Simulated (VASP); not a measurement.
# NiI2: magnetic orders, part 3 of 3

Aim: compare collinear orders of NiI2. The start is a cell from a database of measured crystal structures.

VASP 6.6.1, plane waves and PAW; the level of theory is named at each step.

So far. Step 2 (Magnetic order, 3 atoms, start order ferro): The largest moment at the end is 1.56 μB, and the moments of the cell sum to 2.00 μB. Step 3 (Magnetic order, 6 atoms, start order antiferro …): The largest moment at the end is 1.56 μB, and the moments of the cell sum to 0.00 μB.

The database entry behind the starting cell differs from later determinations by our own check (an axis about 0.9 % short against later determinations), so it need not match the best structure at ambient conditions.

## (4) Spin-orbit coupling, axis [-0.0, -0.0, 1.0]

This step: PBEsol, DFT+U (Ni d 6 eV), spin-orbit coupling, spin-polarised from an antiferromagnetic start; plane waves and PAW (Ni, I) (VASP 6.6.1).

SAXIS turns the moments; symmetry is off, so that every direction uses the same k-points.

INCAR

```
SYSTEM = NiI2
PREC = Accurate
ENCUT = 350
EDIFF = 1E-07
NELM = 150
ISMEAR = -1
SIGMA = 0.1
LREAL = .FALSE.
ALGO = Normal
GGA = PS
LNONCOLLINEAR = .TRUE.
MAGMOM = 0 0 1.559 0 0 -1.559 0 0 0.047 0 0 -0.047 0 0 -0.047 0 0 0.047
NBANDS = 60
GGA_COMPAT = .FALSE.
LASPH = .TRUE.
LSORBIT = .TRUE.
LORBMOM = .TRUE.
ISYM = -1
LDAU = .TRUE.
LDAUTYPE = 2
LDAUL = 2 -1
LDAUU = 6 0
LDAUJ = 0 0
LDAUPRINT = 1
LMAXMIX = 4
LORBIT = 11
LWAVE = .FALSE.
LCHARG = .FALSE.
KPAR = 4
AMIX = 0.2
BMIX = 1E-04
AMIX_MAG = 0.8
BMIX_MAG = 1E-04
SAXIS = -0 -0 1
ISIF = 0
```

POSCAR

```
NiI2
1.0
    1.9460000000      1.1235236238      6.5446666667
   -1.9460000000      1.1235236238      6.5446666667
    0.0000000000     -4.4940944954     13.0893333334
Ni I
2 4
Direct
    0.0000000000      0.0000000000      0.0000000000
    0.0000000000      0.0000000000      0.5000000000
    0.2500000000      0.2500000000      0.1250000000
    0.2500000000      0.2500000000      0.6250000000
    0.7500000000      0.7500000000      0.3750000000
    0.7500000000      0.7500000000      0.8750000000
```

KPOINTS

```
Automatic mesh
0
Gamma
8 8 4
0 0 0
```

Potentials, in the order of the species: Ni and I (PBE family, release 64).

The run is started by

```console
$ mpirun -np 4 vasp_ncl
```

The program printed:

```text
[banner, memory and clock lines left out]
running    4 mpi-ranks, on    1 nodes
[...]
[... a notice as in an earlier step ...]

 LDA part: xc-table for (Slater+PW92), standard interpolation
 [... a notice as in an earlier step ...]

 POSCAR, INCAR and KPOINTS ok, starting setup
[...]
entering main loop
       N       E                     dE             d eps       ncg     rms          rms(c)
DAV:   1     0.310173513269E+03    0.31017E+03   -0.15200E+04 30720   0.108E+03
DAV:   2     0.242309943523E+02   -0.28594E+03   -0.27387E+03 33392   0.275E+02
DAV:   3    -0.116433161095E+02   -0.35874E+02   -0.34359E+02 34968   0.115E+02
DAV:   4    -0.131017315607E+02   -0.14584E+01   -0.14512E+01 36032   0.244E+01
[...]
DAV:  13    -0.156463867807E+02   -0.52656E-03   -0.61720E-03 33852   0.642E-01    0.271E-01
DAV:  14    -0.156470672444E+02   -0.68046E-03   -0.34509E-03 33224   0.468E-01    0.148E-01
DAV:  15    -0.156475666396E+02   -0.49940E-03   -0.47010E-03 32252   0.616E-01    0.111E-01
 hard stop encountered!  aborting job ...
|                                                                             |
|           W    W    AA    RRRRR   N    N  II  N    N   GGGG   !!!           |
|           W    W   A  A   R    R  NN   N  II  NN   N  G    G  !!!           |
|           W    W  A    A  R    R  N N  N  II  N N  N  G       !!!           |
|           W WW W  AAAAAA  RRRRR   N  N N  II  N  N N  G  GGG   !            |
|           WW  WW  A    A  R   R   N   NN  II  N   NN  G    G                |
|           W    W  A    A  R    R  N    N  II  N    N   GGGG   !!!           |
|                                                                             |
|     The electronic self-consistency was not achieved in the given           |
|     number of steps (NELM). The forces and other quantities evaluated       |
|     might not be reliable so examine the results carefully. If you find     |
|     spurious results, we suggest increasing NELM, if you were close to      |
|     convergence or switching to a different ALGO or adjusting the           |
|     density mixing parameters otherwise.                                    |
|                                                                             |

 soft stop encountered!  aborting job ...
   1 F= -.15647567E+02 E0= -.15646605E+02  d E =-.192422E-02  mag=     0.0002    -0.0001    -0.0000
 deleting file STOPCAR
```

Run time: 27 min. Hardware: 4 MPI ranks of Intel Xeon 6975P-C (Granite Rapids), shared host; peak memory 9.1 GiB.

The run was stopped at its time limit, and its numbers are not used.

## (5) Spin-orbit coupling, axis [-1.0, 0.0, 0.0]

INCAR: that of step 4 with these lines changed.

```diff
@@ -33,3 +33,3 @@
 BMIX_MAG = 1E-04
-SAXIS = -0 -0 1
+SAXIS = -1 0 0
 ISIF = 0
```

POSCAR is that of step 4.

KPOINTS is that of step 4.

The run is started by

```console
$ mpirun -np 4 vasp_ncl
```

The program printed:

```text
[... set-up lines as in an earlier step ...]
 entering main loop
       N       E                     dE             d eps       ncg     rms          rms(c)
DAV:   1     0.310165754600E+03    0.31017E+03   -0.15200E+04 30720   0.108E+03
DAV:   2     0.241954059057E+02   -0.28597E+03   -0.27392E+03 33412   0.275E+02
DAV:   3    -0.116487633972E+02   -0.35844E+02   -0.34321E+02 34928   0.114E+02
DAV:   4    -0.131063666552E+02   -0.14576E+01   -0.14504E+01 36064   0.244E+01
DAV:   5    -0.131591731426E+02   -0.52806E-01   -0.52771E-01 38440   0.504E+00    0.145E+01
DAV:   6    -0.143354279302E+02   -0.11763E+01   -0.45149E+00 36720   0.474E+01    0.110E+01
DAV:   7    -0.149377384690E+02   -0.60231E+00   -0.17992E+00 41368   0.147E+01    0.806E+00
DAV:   8    -0.153833543425E+02   -0.44562E+00   -0.49117E-01 41520   0.123E+01    0.510E+00
 hard stop encountered!  aborting job ...
 [... a notice as in an earlier step ...]

 soft stop encountered!  aborting job ...
   1 F= -.15383354E+02 E0= -.15382082E+02  d E =-.254485E-02  mag=     0.0003     0.0000     0.0000
 deleting file STOPCAR
```

Run time: 13 min. Hardware: 4 MPI ranks; peak memory 8.8 GiB.

The run was stopped at its time limit, and its numbers are not used.

## (6) Summary

This step: collinear magnetic orders, PBEsol, DFT+U (Ni d 6 eV); plane waves and PAW (VASP 6.6.1).

This step runs nothing: it gathers the runs above.

Numbers from this step:

```yaml
mean_moment_in_the_lowest_run: 1.559 μB
```

Orders, by row:

| order | signs | energy above the lowest (meV/magnetic atom) | total moment (μB) | mean moment on carriers (μB) | gap on the mesh (eV) | signs at the end, of the atoms given a moment |
| --- | --- | --- | --- | --- | --- | --- |
| ferro | + | 0.37 | 1.999 | 1.561 | 1.128 | + |
| antiferro q=(0,0,1/2) | +- | 0 | 0 | 1.559 | 1.363 | +- |

## (7) Summary of results

| Property | Result |
| --- | --- |
| lowest order | antiferro q=(0,0,1/2) |
| mean moment in the lowest run | 1.56 μB |

**Reading.** The lowest run started as antiferro q=(0,0,1/2) and holds 1.56 μB on average over the atoms that were given a moment; the next state, from ferro, lies 0.4 meV a magnetic atom higher. The starts antiferro q=(0,0,1/2) and ferro ended within 0.5 meV of each other. It ends with the signs +- and a net moment of 0.00 μB a cell: opposed moments that cancel. Only these collinear orders were tried, and their comparison leaves spin-orbit coupling out.

[Lines on the potential files, build, host, timing and source positions are cut from VASP's logs without a mark.]

[Logs are printed without paths, hosts, clocks, repeated set-up lines and the standing remarks that a program may print on its own settings, such as how far it seeks lower states.]

[Hosts, paths, dates, database ids (printed as entryN), source tags and the programs' standing remarks are cut or masked in the printed files.]

[Runs that stopped without an error message from VASP are left out.]

[In band tables of VASP the shares of atoms and orbitals are scaled to a sum of 1 inside the atoms' spheres.]
